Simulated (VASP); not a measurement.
# Si (P6/mmm) in VASP: notebook

Si is run at these levels: PBEsol; tasks: single point, relaxation of cell and atoms.

Everything below comes from runs of VASP 6.6.1. Logs are shortened: lines on timing, memory, paths and dates and some standing lists are left out, and cuts for length are marked.

## (1) The cell of the first run

Symmetry: P6/mmm, No. 191, hexagonal system. The conventional cell has a = 2.523 Å, b = 2.523 Å, c = 2.397 Å, α = 90.00°, β = 90.00°, γ = 120.00°. Si (site symmetry 6/mmm) has 8 Si at 2.40 to 2.52 Å within 3.2 Å.

## (2) Single point, PBEsol

File INCAR:

```
SYSTEM = Si
PREC     = Accurate       ! precision mode
ENCUT    = 500            ! plane-wave cutoff, eV
EDIFF    = 1E-6           ! SCF threshold, eV
ISMEAR   = 0              ! smearing method
SIGMA    = 0.1            ! smearing width, eV
LREAL    = .False.        ! projectors in reciprocal space
LASPH    = .True.         ! aspherical terms in the spheres
NELM     = 120            ! most SCF steps
ALGO     = Normal         ! electronic algorithm
ISIF     = 2              ! what is computed and relaxed
LWAVE    = .False.        ! write WAVECAR
LCHARG   = .True.         ! write CHGCAR
GGA      = PS             ! functional
LELF     = .True.         ! ELF
LVHAR    = .True.       
NBANDS   = 8              ! bands
GGA_COMPAT= .False.
```

File KPOINTS:

```
regular mesh
0
Gamma
  9 9 8
  0 0 0
```

File POSCAR:

```
Si
1.0
    2.5231723993      0.0000000000      0.0000000000
   -1.2615861997      2.1851313959      0.0000000000
    0.0000000000      0.0000000000      2.3973572972
Si
1
Direct
    0.0000000000      0.0000000000      0.0000000000
```

Potentials or basis: VASP PAW PBE potentials, release 64 (Si).

The run is started by

```bash
$ cat potpaw_PBE.64/Si/POTCAR > POTCAR
$ mpirun -np 1 vasp_std > vasp.out
```

OUTCAR:

```text
SYSTEM = Si
   PREC = Accurate
   ENCUT = 500
   EDIFF = 1E-6
   ISMEAR = 0
   LREAL = .False.
   LASPH = .True.
   NELM = 120
   ISIF = 2
   GGA = PS

 ion  position               nearest neighbor table
   1  0.000  0.000  0.000-

  LATTYP: Found a hexagonal cell.
 ALAT       =     2.5231723993
 C/A-ratio  =     0.9501361452

  Lattice vectors:

 A1 = (   2.5231723993,   0.0000000000,   0.0000000000)
 A2 = (  -1.2615861997,   2.1851313959,   0.0000000000)
 A3 = (   0.0000000000,   0.0000000000,   2.3973572972)

Analysis of symmetry for initial positions (statically):
=====================================================================
 Subroutine PRICEL returns:
 Original cell was already a primitive cell.

 Routine SETGRP: Setting up the symmetry group for a
 hexagonal supercell.

 Subroutine GETGRP returns: Found 24 space group operations
 (whereof 24 operations were pure point group operations)
 out of a pool of 24 trial point group operations.

The static configuration has the point symmetry D_6h.

Analysis of symmetry for dynamics (positions and initial velocities):
=====================================================================
 Subroutine PRICEL returns:
 Original cell was already a primitive cell.

 Routine SETGRP: Setting up the symmetry group for a
 hexagonal supercell.

 Subroutine GETGRP returns: Found 24 space group operations
 (whereof 24 operations were pure point group operations)
 out of a pool of 24 trial point group operations.

The dynamic configuration has the point symmetry D_6h.

 Subroutine INISYM returns: Found 24 space group operations
 (whereof 24 operations are pure point group operations),
 and found     1 'primitive' translations

----------------------------------------------------------------------------------------

                                     Primitive cell

  volume of cell :      13.2177

  direct lattice vectors                    reciprocal lattice vectors
     2.523172399  0.000000000  0.000000000     0.396326466  0.228819192  0.000000000
    -1.261586200  2.185131396  0.000000000     0.000000000  0.457638384  0.000000000
     0.000000000  0.000000000  2.397357297     0.000000000  0.000000000  0.417125975

  length of vectors
     2.523172399  2.523172399  2.397357297     0.457638384  0.457638384  0.417125975

  position of ions in fractional coordinates (direct lattice)
     0.000000000  0.000000000  0.000000000

  ion indices of the primitive-cell ions
   primitive index   ion index
                 1           1

----------------------------------------------------------------------------------------

 KPOINTS: regular mesh

Automatic generation of k-mesh.
 Grid dimensions read from file:
 generate k-points for:    9    9    8

 Generating k-lattice:

  Cartesian coordinates                     Fractional coordinates (reciprocal lattice)
     0.044036274  0.025424355  0.000000000     0.111111111 -0.000000000  0.000000000
     0.000000000  0.050848709  0.000000000     0.000000000  0.111111111  0.000000000
     0.000000000  0.000000000  0.052140747     0.000000000  0.000000000  0.125000000

  Length of vectors
     0.050848709  0.050848709  0.052140747

  Shift w.r.t. Gamma in fractional coordinates (k-lattice)
     0.000000000  0.000000000  0.000000000

 Subroutine IBZKPT returns following result:
 ===========================================

 Found     60 irreducible k-points:

 Following reciprocal coordinates:
            Coordinates               Weight
  0.000000  0.000000  0.000000      1.000000
  0.111111  0.000000  0.000000      6.000000
  0.222222  0.000000  0.000000      6.000000
  0.333333  0.000000  0.000000      6.000000
  0.444444  0.000000  0.000000      6.000000
  0.111111  0.111111  0.000000      6.000000
[... 16 lines left out ...]
  0.333333  0.222222  0.125000     24.000000
  0.333333  0.333333  0.125000      4.000000
 [... further k-points ...]
   k-points           NKPTS =     60   k-points in BZ     NKDIM =     60   number of bands    NBANDS=      8
   number of dos      NEDOS =    301   number of ions     NIONS =      1
   total plane-waves  NPLWV =   5832
   dimension x,y,z NGX =    18 NGY =   18 NGZ =   18
   dimension x,y,z NGXF=    36 NGYF=   36 NGZF=   36
   ions per type =               1
   NGX,Y,Z   is equivalent  to a cutoff of  11.86, 11.86, 12.48 a.u.
   NGXF,Y,Z  is equivalent  to a cutoff of  23.72, 23.72, 24.96 a.u.
 SYSTEM =  Si
   PREC   = accura    normal or accurate (medium, high low for compatibility)
   ISTART =      0    job   : 0-new  1-cont  2-samecut
   ICHARG =      2    charge: 1-file 2-atom 10-const
   ISPIN  =      1    spin polarized calculation?
   LNONCOLLINEAR =      F non collinear calculations
   LSORBIT =      F    spin-orbit coupling
   LASPH  =      T    aspherical Exc in radial PAW
   ENCUT  =  500.0 eV  36.75 Ry    6.06 a.u.   4.60  4.60  4.37*2*pi/ulx,y,z
   NELM   =    120;   NELMIN=  2; NELMDL= -5     # of ELM steps
   EDIFF  = 0.1E-05   stopping-criterion for ELM
   LREAL  =      F    real-space projection
   EDIFFG = 0.1E-04   stopping-criterion for IOM
   NSW    =      0    number of steps for IOM
   IBRION =     -1    ionic relax: 0-MD 1-quasi-New 2-CG
   NFREE  =      0    steps in history (QN), initial steepest desc. (CG)
   ISIF   =      2    stress and relaxation
   ISYM   =      2    0-nonsym 1-usesym 2-fastsym
   POTIM  = 0.5000    time-step for ionic-motion
   TEBEG  =    0.0;   TEEND  =   0.0 temperature during run
   PSTRESS=    0.0 pullay stress
   NELECT =       4.0000    total number of electrons
   NUPDOWN=      -1.0000    fix difference up-down
   EMIN   =  10.00;   EMAX   =-10.00  energy-range for DOS
   EFERMI =   0.00;   METHOD = LEGACY
   ISMEAR =     0;   SIGMA  =   0.10  broadening in eV -4-tet -1-fermi 0-gaus
   EFERMI_NEDOS =   21; number of points for ismear=-14 and -15
   IALGO  =     38    algorithm
   IMIX   =      4    mixing-type and parameters
     AMIX     =   0.40;   BMIX     =  1.00
     AMIX_MAG =   1.60;   BMIX_MAG =  1.00
  volume/ion in A,a.u.               =      13.22        89.20
  Fermi-wavevector in a.u.,A,eV,Ry     =   1.099113  2.077023 16.436515  1.208050
  Thomas-Fermi vector in A             =   2.235502
   LORBIT       =      0    0 simple, 1 ext, 2 COOP (PROOUT), +10 PAW based schemes
   GGA     = PS    functional components
   LHFCALC =     F    Hartree Fock is set to
   AEXX    =    0.0000 exact exchange contribution
   IVDW    =     0    specifies the selected vdW correction
   LEPSILON=     F    determine dielectric tensor
   LRPA    =     F    only Hartree local field effects (RPA)
 non-spin polarized calculation
 Gauss-broadening in eV      SIGMA  =   0.10
  energy-cutoff  :      500.00
  volume of cell :       13.22
 maximum number of plane-waves:       346
   NGX =  9   NGY =  9   NGZ =  9

 number of electron       4.0000000 magnetization

 Free energy of the ion-electron system (eV)
  ---------------------------------------------------
  ext. energy  EPLUGINS =         0.00000000
  ---------------------------------------------------
  free energy    TOTEN  =        -5.46054244 eV

  energy without entropy =       -5.45793299  energy(sigma->0) =       -5.45923772

 E-fermi :  11.1488     XC(G=0): -11.5552

 val. band max:       10.7358248852   @ k =   0.2222   0.0000   0.2500
 cond. band min:      11.1680544779   @ k =   0.2222   0.1111   0.2500
 fundamental gap:      0.4322295927
 Fermi energy:        11.1488093624

 k-point     1 :       0.0000    0.0000    0.0000
  band No.  band energies     occupation
      1      -4.0618      2.00000
      2      18.5438      0.00000
      3      19.4793      0.00000
      4      22.7914      0.00000
      5      22.7914      0.00000
      6      23.8444      0.00000
      7      23.8444      0.00000
      8      29.4530      0.00000

 k-point     2 :       0.1111    0.0000    0.0000
  band No.  band energies     occupation
      1      -3.6871      2.00000
      2      17.3788      0.00000
      3      19.7927      0.00000
      4      20.2072      0.00000
      5      20.7099      0.00000
      6      24.3136      0.00000
      7      26.5660      0.00000
      8      32.5893      0.00000

 k-point     3 :       0.2222    0.0000    0.0000
  band No.  band energies     occupation
      1      -2.5675      2.00000
      2      13.2900      0.00000
      3      18.8180      0.00000
      4      19.0197      0.00000
      5      20.7310      0.00000
      6      24.7180      0.00000
      7      30.3519      0.00000
      8      34.2144      0.00000

 k-point     4 :       0.3333    0.0000    0.0000
  band No.  band energies     occupation
      1      -0.7175      2.00000
      2       8.9402      2.00000
      3      17.5520      0.00000
      4      18.2626      0.00000
      5      22.2830      0.00000
      6      26.1316      0.00000
      7      30.6569      0.00000
      8      34.6055      0.00000

 k-point     5 :       0.4444    0.0000    0.0000
  band No.  band energies     occupation
      1       1.8366      2.00000
      2       5.0877      2.00000
      3      16.9192      0.00000
      4      17.8015      0.00000
      5      24.3639      0.00000
      6      27.4870      0.00000
      7      28.4145      0.00000
      8      31.6802      0.00000

 k-point     6 :       0.1111    0.1111    0.0000
  band No.  band energies     occupation
      1      -2.9399      2.00000
      2      15.3545      0.00000
      3      16.4537      0.00000
      4      20.4186      0.00000
      5      21.3900      0.00000
      6      25.3628      0.00000
      7      27.7390      0.00000
      8      35.4535      0.00000

 k-point     7 :       0.2222    0.1111    0.0000
  band No.  band energies     occupation
      1      -1.4550      2.00000
      2      11.3181      0.01665
      3      14.3824      0.00000
      4      21.6647      0.00000
      5      21.8767      0.00000
      6      26.0230      0.00000
      7      30.6979      0.00000
      8      32.4676      0.00000
[... 133 lines left out ...]
 k-point    20 :       0.3333    0.1111    0.1250
  band No.  band energies     occupation
      1       1.1266      2.00000
      2       7.5494      2.00000
      3      13.6393      0.00000
      4      19.1336      0.00000
      5      23.2169      0.00000
      6      26.0994      0.00000
      7      30.8623      0.00000
      8      31.3848      0.00000

 k-point    21 :       0.4444    0.1111    0.1250
  band No.  band energies     occupation
      1       3.8753      2.00000
      2       4.1612      2.00000
      3      13.3400      0.00000
      4      20.4056      0.00000
      5      22.8266      0.00000
      6      24.3203      0.00000
      7      31.0760      0.00000
      8      32.6239      0.00000

 k-point    22 :       0.2222    0.2222    0.1250
  band No.  band energies     occupation
      1       0.7627      2.00000
      2      10.0927      2.00000
      3      10.5284      2.00000
      4      19.0284      0.00000
      5      26.6322      0.00000
      6      28.0866      0.00000
      7      28.6000      0.00000
      8      29.5172      0.00000

 k-point    23 :       0.3333    0.2222    0.1250
  band No.  band energies     occupation
      1       3.2952      2.00000
      2       6.5056      2.00000
      3       9.6477      2.00000
      4      21.1250      0.00000
      5      24.4291      0.00000
      6      27.7547      0.00000
      7      28.1975      0.00000
      8      31.8010      0.00000

 k-point    24 :       0.3333    0.3333    0.1250
  band No.  band energies     occupation
      1       5.8948      2.00000
      2       6.2858      2.00000
      3       6.2858      2.00000
      4      22.6325      0.00000
      5      24.9519      0.00000
      6      24.9519      0.00000
      7      31.2929      0.00000
      8      32.9210      0.00000

 [... further k-points ...]
[... 5 lines left out ...]
  --------------------------------------------------------------------------------------
  -------------------------------------------------------------------------------------
  Total        1.3110915      1.3110915      1.3295172     -0.0000000     -0.0000000      0.0000000
  in kB      158.9228443    158.9228442    161.1563009     -0.0000000     -0.0000000      0.0000000
  external PRESSURE =     159.6673298 kB  Pullay stress =       0.0000000 kB

 VOLUME and BASIS-vectors are now :
 -----------------------------------------------------------------------------
  energy-cutoff  :      500.00
  volume of cell :       13.22
      direct lattice vectors                 reciprocal lattice vectors
     2.523172399  0.000000000  0.000000000     0.396326466  0.228819192  0.000000000
    -1.261586200  2.185131396  0.000000000     0.000000000  0.457638384  0.000000000
     0.000000000  0.000000000  2.397357297     0.000000000  0.000000000  0.417125975

 POSITION                                       TOTAL-FORCE (eV/Angst)
 -----------------------------------------------------------------------------------
      0.00000      0.00000      0.00000         0.000000      0.000000      0.000000
 -----------------------------------------------------------------------------------
    total drift:                               -0.000000      0.000000      0.000000

  FREE ENERGIE OF THE ION-ELECTRON SYSTEM (eV)
  ---------------------------------------------------
  free  energy   TOTEN  =        -5.4605424447 eV

  energy  without entropy=       -5.4579329872  energy(sigma->0) =       -5.45923772
```

Run time: 2.1 s. Hardware: 1 thread of Intel Xeon 6975P-C (Granite Rapids), shared host; peak memory 0.11 GiB.

What came out:

```
Free energy            : -5.4605 eV
Pressure               : 16.0 GPa
Band gap on the k mesh : zero (band 2 reaches 18.54 eV, above the bottom of band 3 at 5.93 eV)
```

Stress tensor (GPa, compression positive):
```
15.89  0.00  0.00
 0.00 15.89  0.00
 0.00  0.00 16.12
```

Caveat: the PAW data sets were made with another functional, which shifts forces and pressure a little.

## (3) Relaxation of cell and atoms, PBEsol, target pressure 15.8 GPa, at which the enthalpy is minimised

File INCAR:

```
ALGO = Normal
EDIFF = 1E-7
EDIFFG = -0.05
ENCUT = 500
GGA = PS
GGA_COMPAT = False
IBRION = 2
ISIF = 3
ISMEAR = 0
LASPH = True
LCHARG = False
LREAL = False
LWAVE = False
NELM = 120
NELMIN = 4
NSW = 80
PREC = Accurate
PSTRESS = 158.0
SIGMA = 0.1
```

File KPOINTS:

```
k-points
0
Gamma
  9 9 8
```

POSCAR is that of step 2.

Potentials or basis: VASP PAW PBE potentials, release 64 (Si).

The run is started by

```bash
$ cat potpaw_PBE.64/Si/POTCAR > POTCAR
$ mpirun -np 1 vasp_std > vasp.out
```

Run time: 1.7 s. Hardware: 1 thread of Intel Xeon 6975P-C (Granite Rapids), shared host; peak memory 0.11 GiB.

Results (log left out):

- Free energy: -5.4605 eV
- Pressure after relaxing: 16.0 GPa
- Band gap on the k mesh: zero (band 2 reaches 18.54 eV, above the bottom of band 3 at 5.93 eV)

Stress tensor (GPa, compression positive):
```
15.89  0.00  0.00
 0.00 15.89  0.00
 0.00  0.00 16.12
```

Final structure:
```
Si
1.0
     2.52317    0.00000    0.00000
    -1.26159    2.18513    0.00000
     0.00000    0.00000    2.39736
Si
1
Direct
  0.00000 0.00000 0.00000
```

Levels at points of the mesh, in eV from the Fermi level:
```tsv
k point	band 1	band 2	band 3	band 4	band 5	band 6
(0.00, 0.00, 0.00)	-15.21	7.39	8.33	11.64	11.64	12.70
(0.00, 0.00, 0.50)	-9.89	-8.09	15.61	15.61	15.74	15.74
```

Caveat: the relaxation stopped at its first step, so nothing moved; the cell is relaxed towards a set pressure, so the enthalpy falls and the energy may rise; the PAW data sets were made with another functional, which shifts forces and pressure a little.

[end of part 1 of 2]
